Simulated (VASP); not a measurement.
# Re2C (P6_3/mmc) in VASP: a series of runs

The runs below take Re2C through single point, with PBEsol.

Everything below comes from runs of VASP 6.6.1. Logs are shortened: lines on timing, memory, paths and dates and some standing lists are left out, and cuts for length are marked.

## (1) The cell of the first run

It takes space group P6_3/mmc (No. 194, hexagonal). The conventional cell has a = 2.866 Å, b = 2.866 Å, c = 9.900 Å, α = 90.00°, β = 90.00°, γ = 120.00°. Re (site symmetry 3m) has 3 C at 2.17 Å and 10 Re at 2.71 to 2.87 Å within 2.9 Å. Within 2.9 Å of C (site symmetry -6m2) lie 6 Re at 2.17 Å and 6 C at 2.87 Å.

## (2) Single point, PBEsol (volume scaled by 1.03, then relaxed in part)

INCAR

```
SYSTEM = Re2C
PREC = Accurate
ENCUT = 520
EDIFF = 1E-7
ISMEAR = 0
SIGMA = 0.1
LREAL = .False.
LASPH = .True.
NELM = 60
ALGO = Normal
ISIF = 2
LWAVE = .False.
LCHARG = .False.
GGA = PS
NBANDS = 27
```

KPOINTS

```
Automatic mesh
0
Gamma
  12 12 4
  0 0 0
```

POSCAR

```
Re2C
1.0
    2.8655496976      0.0000000000      0.0000000000
   -1.4327748488      2.4816388340      0.0000000000
    0.0000000000      0.0000000000      9.8997817812
Re C
4 2
Direct
    0.3333333333      0.6666666667      0.6085117089
    0.6666666667      0.3333333333      0.1085117089
    0.6666666667      0.3333333333      0.3914882911
    0.3333333333      0.6666666667      0.8914882911
    0.3333333333      0.6666666667      0.2500000000
    0.6666666667      0.3333333333      0.7500000000
```

Potentials or basis: VASP PAW PBE potentials, release 64 (Re, C).

Command:

```
cat potpaw_PBE.64/Re/POTCAR potpaw_PBE.64/C/POTCAR > POTCAR
mpirun -np 1 vasp_std > vasp.out
```

OUTCAR:

```text
SYSTEM = Re2C
   PREC = Accurate
   ENCUT = 520
   EDIFF = 1E-7
   ISMEAR = 0
   LREAL = .False.
   LASPH = .True.
   NELM = 60
   ISIF = 2
   GGA = PS

 ion  position               nearest neighbor table
   1  0.333  0.667  0.609-   6 2.17   6 2.17   6 2.17   3 2.71   3 2.71   3 2.71   4 2.80
   2  0.667  0.333  0.109-   5 2.17   5 2.17   5 2.17   4 2.71   4 2.71   4 2.71   3 2.80
   3  0.667  0.333  0.391-   5 2.17   5 2.17   5 2.17   1 2.71   1 2.71   1 2.71   2 2.80
   4  0.333  0.667  0.891-   6 2.17   6 2.17   6 2.17   2 2.71   2 2.71   2 2.71   1 2.80
   5  0.333  0.667  0.250-   2 2.17   3 2.17   2 2.17   3 2.17   2 2.17   3 2.17
   6  0.667  0.333  0.750-   1 2.17   4 2.17   1 2.17   4 2.17   1 2.17   4 2.17

  LATTYP: Found a hexagonal cell.
 ALAT       =     2.8655496976
 C/A-ratio  =     3.4547583626

  Lattice vectors:

 A1 = (   2.8655496976,   0.0000000000,   0.0000000000)
 A2 = (  -1.4327748488,   2.4816388340,   0.0000000000)
 A3 = (   0.0000000000,   0.0000000000,   9.8997817812)

Analysis of symmetry for initial positions (statically):
=====================================================================
 Subroutine PRICEL returns:
 Original cell was already a primitive cell.

 Routine SETGRP: Setting up the symmetry group for a
 hexagonal supercell.

 Subroutine GETGRP returns: Found 24 space group operations
 (whereof 12 operations were pure point group operations)
 out of a pool of 24 trial point group operations.

The static configuration has the point symmetry D_3d.
 The point group associated with its full space group is D_6h.

Analysis of symmetry for dynamics (positions and initial velocities):
=====================================================================
 Subroutine PRICEL returns:
 Original cell was already a primitive cell.

 Routine SETGRP: Setting up the symmetry group for a
 hexagonal supercell.

 Subroutine GETGRP returns: Found 24 space group operations
 (whereof 12 operations were pure point group operations)
 out of a pool of 24 trial point group operations.

The dynamic configuration has the point symmetry D_3d.
 The point group associated with its full space group is D_6h.

 Subroutine INISYM returns: Found 24 space group operations
 (whereof 12 operations are pure point group operations),
 and found     1 'primitive' translations

[... 97 lines left out ...]
   LNONCOLLINEAR =      F non collinear calculations
   LSORBIT =      F    spin-orbit coupling
   LASPH  =      T    aspherical Exc in radial PAW
   ENCUT  =  520.0 eV  38.22 Ry    6.18 a.u.   5.33  5.33 18.41*2*pi/ulx,y,z
   NELM   =     60;   NELMIN=  2; NELMDL= -5     # of ELM steps
   EDIFF  = 0.1E-06   stopping-criterion for ELM
   LREAL  =      F    real-space projection
   EDIFFG = 0.1E-05   stopping-criterion for IOM
   NSW    =      0    number of steps for IOM
   IBRION =     -1    ionic relax: 0-MD 1-quasi-New 2-CG
   NFREE  =      0    steps in history (QN), initial steepest desc. (CG)
   ISIF   =      2    stress and relaxation
   ISYM   =      2    0-nonsym 1-usesym 2-fastsym
   POTIM  = 0.5000    time-step for ionic-motion
   TEBEG  =    0.0;   TEEND  =   0.0 temperature during run
   PSTRESS=    0.0 pullay stress
   NELECT =      36.0000    total number of electrons
   NUPDOWN=      -1.0000    fix difference up-down
   EMIN   =  10.00;   EMAX   =-10.00  energy-range for DOS
   EFERMI =   0.00;   METHOD = LEGACY
   ISMEAR =     0;   SIGMA  =   0.10  broadening in eV -4-tet -1-fermi 0-gaus
   EFERMI_NEDOS =   21; number of points for ismear=-14 and -15
   IALGO  =     38    algorithm
   IMIX   =      4    mixing-type and parameters
     AMIX     =   0.40;   BMIX     =  1.00
     AMIX_MAG =   1.60;   BMIX_MAG =  1.00
  volume/ion in A,a.u.               =      11.73        79.18
  Fermi-wavevector in a.u.,A,eV,Ry     =   1.309137  2.473909 23.318189  1.713839
  Thomas-Fermi vector in A             =   2.439756
   LORBIT       =      0    0 simple, 1 ext, 2 COOP (PROOUT), +10 PAW based schemes
   GGA     = PS    functional components
   LHFCALC =     F    Hartree Fock is set to
   AEXX    =    0.0000 exact exchange contribution
   IVDW    =     0    specifies the selected vdW correction
   LEPSILON=     F    determine dielectric tensor
   LRPA    =     F    only Hartree local field effects (RPA)
 non-spin polarized calculation
 Gauss-broadening in eV      SIGMA  =   0.10
  energy-cutoff  :      520.00
  volume of cell :       70.40
 maximum number of plane-waves:      1945
 NGX is ok and might be reduce to    24
   NGX = 11   NGY = 11   NGZ = 37

 number of electron      36.0000000 magnetization

 Free energy of the ion-electron system (eV)
  ---------------------------------------------------
  ext. energy  EPLUGINS =         0.00000000
  ---------------------------------------------------
  free energy    TOTEN  =       -73.26036752 eV

  energy without entropy =      -73.25562520  energy(sigma->0) =      -73.25799636

 E-fermi :   8.4503     XC(G=0): -13.7727

 val. band max:        8.4009688829   @ k =   0.2500   0.1667   0.0000
 cond. band min:       8.4529691581   @ k =   0.2500   0.2500   0.2500
 fundamental gap:      0.0520002752
 Fermi energy:         8.4503361079

 k-point     1 :       0.0000    0.0000    0.0000
  band No.  band energies     occupation
      1      -5.9370      2.00000
      2      -5.2940      2.00000
      3      -1.1122      2.00000
      4       0.1683      2.00000
      5       2.5792      2.00000
      6       3.0653      2.00000
[... 709 lines left out ...]
     26      12.9634      0.00000
     27      13.7750      0.00000

 [... further k-points ...]
[... 5 lines left out ...]
  --------------------------------------------------------------------------------------
  -------------------------------------------------------------------------------------
  Total       -4.6094917     -4.6094917     -4.5056435     -0.0000000      0.0000000      0.0000000
  in kB     -104.9038616   -104.9038616   -102.5404615     -0.0000000      0.0000000      0.0000000
  external PRESSURE =    -104.1160616 kB  Pullay stress =       0.0000000 kB

 VOLUME and BASIS-vectors are now :
 -----------------------------------------------------------------------------
  energy-cutoff  :      520.00
  volume of cell :       70.40
      direct lattice vectors                 reciprocal lattice vectors
     2.865549698  0.000000000  0.000000000     0.348973183  0.201479761  0.000000000
    -1.432774849  2.481638834  0.000000000     0.000000000  0.402959523  0.000000000
     0.000000000  0.000000000  9.899781781     0.000000000  0.000000000  0.101012328

 POSITION                                       TOTAL-FORCE (eV/Angst)
 -----------------------------------------------------------------------------------
     -0.00000      1.65443      6.02413        -0.000000     -0.000000     -0.144600
      1.43277      0.82721      1.07424        -0.000000      0.000000     -0.144600
      1.43277      0.82721      3.87565        -0.000000      0.000000      0.144600
     -0.00000      1.65443      8.82554         0.000000      0.000000      0.144600
     -0.00000      1.65443      2.47495         0.000000      0.000000     -0.000000
      1.43277      0.82721      7.42484        -0.000000      0.000000     -0.000000
 -----------------------------------------------------------------------------------
    total drift:                               -0.000000      0.000000     -0.000000

  FREE ENERGIE OF THE ION-ELECTRON SYSTEM (eV)
  ---------------------------------------------------
  free  energy   TOTEN  =       -73.2603675165 eV

  energy  without entropy=      -73.2556251957  energy(sigma->0) =      -73.25799636
```

It took 5.1 min on 1 thread of AMD EPYC 7R43 (Zen 3), shared host; peak memory 0.21 GiB.

Results:

```yaml
Free_energy: -73.2604 eV
Pressure: -10.4 GPa
Largest_force: 0.145 eV/Å
Band_gap_on_the_k_mesh: zero (band 18 reaches 10.24 eV, above the bottom of band 19 at 7.09 eV)
```

Forces in eV/Å, atoms in the order of the input:
```
Re   0.000  0.000 -0.145
Re   0.000  0.000 -0.145
Re   0.000  0.000  0.145
Re   0.000  0.000  0.145
C    0.000  0.000  0.000
C    0.000  0.000  0.000
```

Caveat: the PAW data sets were made with another functional, which shifts forces and pressure a little; spin-orbit coupling is left out, which moves the levels of the heavy elements.

## (3) Single point, PBEsol (volume scaled by 1.06, then relaxed in part)

INCAR

```
PREC = Accurate ; ENCUT = 520
EDIFF = 1E-7 ; ISMEAR = 0
SIGMA = 0.1 ; LREAL = F
LASPH = T ; NELM = 60
ALGO = Normal ; ISIF = 2
LWAVE = F ; LCHARG = T
GGA = PS ; LELF = T
LVHAR = T ; NBANDS = 27
```

KPOINTS

```
regular mesh
0
Gamma
  12 12 4
```

POSCAR

```
Re2C
1.0
    2.8957995261      0.0000000000      0.0000000000
   -1.4478997630      2.5078359539      0.0000000000
    0.0000000000      0.0000000000      9.9763842165
Re C
4 2
Direct
    0.3333333333      0.6666666667      0.6086711693
    0.6666666667      0.3333333333      0.1086711693
    0.6666666667      0.3333333333      0.3913288307
    0.3333333333      0.6666666667      0.8913288307
    0.3333333333      0.6666666667      0.2500000000
    0.6666666667      0.3333333333      0.7500000000
```

Potentials or basis: VASP PAW PBE potentials, release 64 (Re, C).

Command:

```
cat potpaw_PBE.64/Re/POTCAR potpaw_PBE.64/C/POTCAR > POTCAR
mpirun -np 1 vasp_std > vasp.out
```

OUTCAR:

```text
PREC = Accurate
   ENCUT = 520
   EDIFF = 1E-7
   ISMEAR = 0
   LREAL = F
   LASPH = T
   NELM = 60
   ISIF = 2
   GGA = PS

 ion  position               nearest neighbor table
   1  0.333  0.667  0.609-   6 2.19   6 2.19   6 2.19   3 2.74   3 2.74   3 2.74   4 2.82
   2  0.667  0.333  0.109-   5 2.19   5 2.19   5 2.19   4 2.74   4 2.74   4 2.74   3 2.82
   3  0.667  0.333  0.391-   5 2.19   5 2.19   5 2.19   1 2.74   1 2.74   1 2.74   2 2.82
   4  0.333  0.667  0.891-   6 2.19   6 2.19   6 2.19   2 2.74   2 2.74   2 2.74   1 2.82
   5  0.333  0.667  0.250-   2 2.19   3 2.19   2 2.19   3 2.19   2 2.19   3 2.19
   6  0.667  0.333  0.750-   1 2.19   4 2.19   1 2.19   4 2.19   1 2.19   4 2.19

  LATTYP: Found a hexagonal cell.
[... 929 lines left out ...]
  Total       -9.4261744     -9.4261744     -9.3453913     -0.0000000      0.0000000      0.0000000
  in kB     -208.4516185   -208.4516185   -206.6651705     -0.0000000      0.0000000      0.0000000
  external PRESSURE =    -207.8561358 kB  Pullay stress =       0.0000000 kB

 VOLUME and BASIS-vectors are now :
 -----------------------------------------------------------------------------
  energy-cutoff  :      520.00
  volume of cell :       72.45
      direct lattice vectors                 reciprocal lattice vectors
     2.895799526  0.000000000  0.000000000     0.345327773  0.199375082  0.000000000
    -1.447899763  2.507835954  0.000000000     0.000000000  0.398750165  0.000000000
     0.000000000  0.000000000  9.976384216     0.000000000  0.000000000  0.100236717

 POSITION                                       TOTAL-FORCE (eV/Angst)
 -----------------------------------------------------------------------------------
     -0.00000      1.67189      6.07234         0.000000      0.000000     -0.125225
      1.44790      0.83595      1.08415        -0.000000      0.000000     -0.125225
      1.44790      0.83595      3.90405        -0.000000     -0.000000      0.125225
     -0.00000      1.67189      8.89224         0.000000     -0.000000      0.125225
     -0.00000      1.67189      2.49410         0.000000     -0.000000      0.000000
      1.44790      0.83595      7.48229        -0.000000     -0.000000      0.000000
 -----------------------------------------------------------------------------------
    total drift:                               -0.000000      0.000000     -0.000000

  FREE ENERGIE OF THE ION-ELECTRON SYSTEM (eV)
  ---------------------------------------------------
  free  energy   TOTEN  =       -73.0593537892 eV

  energy  without entropy=      -73.0544235036  energy(sigma->0) =      -73.05688865
```

OSZICAR:

```text
N       E                     dE             d eps       ncg     rms          rms(c)
DAV:   1     0.229828387786E+03    0.22983E+03   -0.15940E+04  5817   0.161E+03
DAV:   2    -0.381190953743E+02   -0.26795E+03   -0.24555E+03  5935   0.659E+02
DAV:   3    -0.759855427494E+02   -0.37866E+02   -0.34306E+02  5909   0.348E+02
DAV:   4    -0.794403774084E+02   -0.34548E+01   -0.32166E+01  5150   0.995E+01
DAV:   5    -0.799040750531E+02   -0.46370E+00   -0.44856E+00  5698   0.202E+01    0.732E+01
DAV:   6    -0.737914918627E+02    0.61126E+01   -0.26764E+01  6140   0.784E+01    0.203E+01
DAV:   7    -0.731680011488E+02    0.62349E+00   -0.54142E+00  5260   0.202E+01    0.103E+01
DAV:   8    -0.730811377983E+02    0.86863E-01   -0.71535E-01  5324   0.141E+01    0.702E-01
DAV:   9    -0.730624321668E+02    0.18706E-01   -0.10904E-01  5660   0.375E+00    0.445E-01
DAV:  10    -0.730597082501E+02    0.27239E-02   -0.16714E-02  5284   0.180E+00    0.445E-01
DAV:  11    -0.730594048985E+02    0.30335E-03   -0.32294E-03  5916   0.658E-01    0.704E-02
DAV:  12    -0.730593661355E+02    0.38763E-04   -0.72647E-04  5252   0.318E-01    0.657E-02
DAV:  13    -0.730593572543E+02    0.88812E-05   -0.56948E-05  5692   0.107E-01    0.392E-02
DAV:  14    -0.730593540239E+02    0.32304E-05   -0.24539E-05  5964   0.396E-02    0.325E-03
DAV:  15    -0.730593538886E+02    0.13529E-06   -0.82901E-07  4532   0.134E-02    0.770E-03
DAV:  16    -0.730593537892E+02    0.99459E-07   -0.14170E-07  3620   0.761E-03
   1 F= -.73059354E+02 E0= -.73056889E+02  d E =-.493029E-02
```

stdout:

```text
POSCAR found type information on POSCAR ReC
 POSCAR found :  2 types and       6 ions
 scaLAPACK will be used
 -----------------------------------------------------------------------------
|                                                                             |
|                                                                             |
|     You enforced a specific xc type in the INCAR file but a different       |
|     I HOPE YOU KNOW WHAT YOU ARE DOING!                                     |
|                                                                             |
 -----------------------------------------------------------------------------

 LDA part: xc-table for (Slater+PW92), standard interpolation
 POSCAR, INCAR and KPOINTS ok, starting setup
 FFT: planning ... GRIDC
 FFT: planning ... GRID_SOFT
 FFT: planning ... GRID
 WAVECAR not read
 entering main loop
```

It took 5.1 min on 1 thread of AMD EPYC 7R43 (Zen 3), shared host; peak memory 0.22 GiB.

Results:

```yaml
Free_energy: -73.0594 eV
Pressure: -20.8 GPa
Largest_force: 0.125 eV/Å
Band_gap_on_the_k_mesh: zero (band 18 reaches 9.78 eV, above the bottom of band 19 at 6.78 eV)
```

Forces in eV/Å, atoms in the order of the input:
```
Re   0.000  0.000 -0.125
Re   0.000  0.000 -0.125
Re   0.000  0.000  0.125
Re   0.000  0.000  0.125
C    0.000  0.000  0.000
C    0.000  0.000  0.000
```

Stress tensor (GPa, compression positive):
```
-20.85   0.00   0.00
  0.00 -20.85   0.00
  0.00   0.00 -20.67
```

Levels at points of the mesh, in eV from the Fermi level:
```
           k point  band 15  band 16  band 17  band 18  band 19  band 20  band 21  band 22
(0.00, 0.00, 0.00)    -1.89    -1.77    -1.76    -1.76     0.34     0.34     0.47     0.50
(0.50, 0.00, 0.00)    -1.32    -0.97    -0.16     1.70     1.89     2.53     2.79     3.06
(0.00, 0.00, 0.50)    -1.98    -1.98    -1.04    -1.04    -1.04    -1.04     1.07     1.07
(0.50, 0.00, 0.50)    -0.65    -0.65    -0.13    -0.13     2.40     2.40     2.90     2.90
```

Caveat: the PAW data sets were made with another functional, which shifts forces and pressure a little; spin-orbit coupling is left out, which moves the levels of the heavy elements.

## (4) Single point, PBEsol (volume scaled by 1.10, then relaxed in part)

INCAR

```
SYSTEM = Re2C
  PREC = Accurate
  ENCUT = 520
  EDIFF = 1E-7
  ISMEAR = 0
  SIGMA = 0.1
  LREAL = .False.
  LASPH = .True.
  NELM = 100
  ALGO = Normal
  ISIF = 2
  LWAVE = .False.
  LCHARG = .False.
  GGA = PS
  NBANDS = 27
```

KPOINTS

```
regular mesh
0
Gamma
  12 12 4
  0 0 0
```

POSCAR

```
Re2C
1.0
    2.9354464357      0.0000000000      0.0000000000
   -1.4677232179      2.5421711848      0.0000000000
    0.0000000000      0.0000000000     10.0750834458
Re C
4 2
Direct
    0.3333333333      0.6666666667      0.6089005516
    0.6666666667      0.3333333333      0.1089005516
    0.6666666667      0.3333333333      0.3910994484
    0.3333333333      0.6666666667      0.8910994484
    0.3333333333      0.6666666667      0.2500000000
    0.6666666667      0.3333333333      0.7500000000
```

Command:

```
cat potpaw_PBE.64/Re/POTCAR potpaw_PBE.64/C/POTCAR > POTCAR
mpirun -np 1 vasp_std > vasp.out
```

Run time: 4.8 min. Hardware: 1 thread of AMD EPYC 7R43 (Zen 3), shared host; peak memory 0.22 GiB.

Results (log left out):

| Quantity | Value |
| --- | --- |
| Free energy | -72.6048 eV |
| Pressure | -32.1 GPa |
| Largest force | 0.101 eV/Å |
| Band gap on the k mesh | zero (band 18 reaches 9.19 eV, above the bottom of band 19 at 6.40 eV) |

Forces on the atoms (eV/Å):
```
Re   0.000  0.000 -0.101
Re   0.000  0.000 -0.101
Re   0.000  0.000  0.101
Re   0.000  0.000  0.101
C    0.000  0.000  0.000
C    0.000  0.000  0.000
```

Stress tensor (GPa, compression positive):
```
-32.18   0.00   0.00
  0.00 -32.18   0.00
  0.00   0.00 -32.06
```

Levels at points of the mesh, in eV from the Fermi level:
| k point | band 14 | band 15 | band 16 | band 17 | band 18 | band 19 | band 20 | band 21 | band 22 | band 23 |
| --- | --- | --- | --- | --- | --- | --- | --- | --- | --- | --- |
| (0.00, 0.00, 0.00) | -1.81 | -1.81 | -1.70 | -1.66 | -1.66 | 0.31 | 0.31 | 0.47 | 0.47 | 0.55 |
| (0.50, 0.00, 0.00) | -1.51 | -1.24 | -0.94 | -0.15 | 1.59 | 1.79 | 2.36 | 2.60 | 2.87 | 2.93 |
| (0.00, 0.00, 0.50) | -1.88 | -1.88 | -1.88 | -0.99 | -0.99 | -0.99 | -0.99 | 1.12 | 1.12 | 1.66 |
| (0.50, 0.00, 0.50) | -2.39 | -0.62 | -0.62 | -0.12 | -0.12 | 2.24 | 2.24 | 2.71 | 2.71 | 3.22 |

Caveat: the PAW data sets were made with another functional, which shifts forces and pressure a little; spin-orbit coupling is left out, which moves the levels of the heavy elements.

## (5) Summary

| cell | gap on the mesh (eV) | pressure (GPa) | largest force (eV/Å) |
| --- | --- | --- | --- |
| a = 2.866, b = 2.866, c = 9.900 Å, angles 90.0, 90.0, 120.0°, 6 atoms | none | -10.4 | 0.14 |
| a = 2.896, b = 2.896, c = 9.976 Å, angles 90.0, 90.0, 120.0°, 6 atoms | none | -20.8 | 0.13 |
| a = 2.935, b = 2.935, c = 10.075 Å, angles 90.0, 90.0, 120.0°, 6 atoms | none | -32.1 | 0.10 |

Alike in all rows: task single point; level PBEsol; potentials or basis VASP PAW PBE potentials, release 64 (Re, C); no spin polarisation; k mesh 12 × 12 × 4; cutoff (eV) 520; smearing gaussian 0.1 eV.

Caveats: the PAW data sets were made with another functional, which shifts forces and pressure a little; spin-orbit coupling is left out, which moves the levels of the heavy elements.

Total energies depend on the potentials used, so only differences within one code and one set of settings carry meaning.
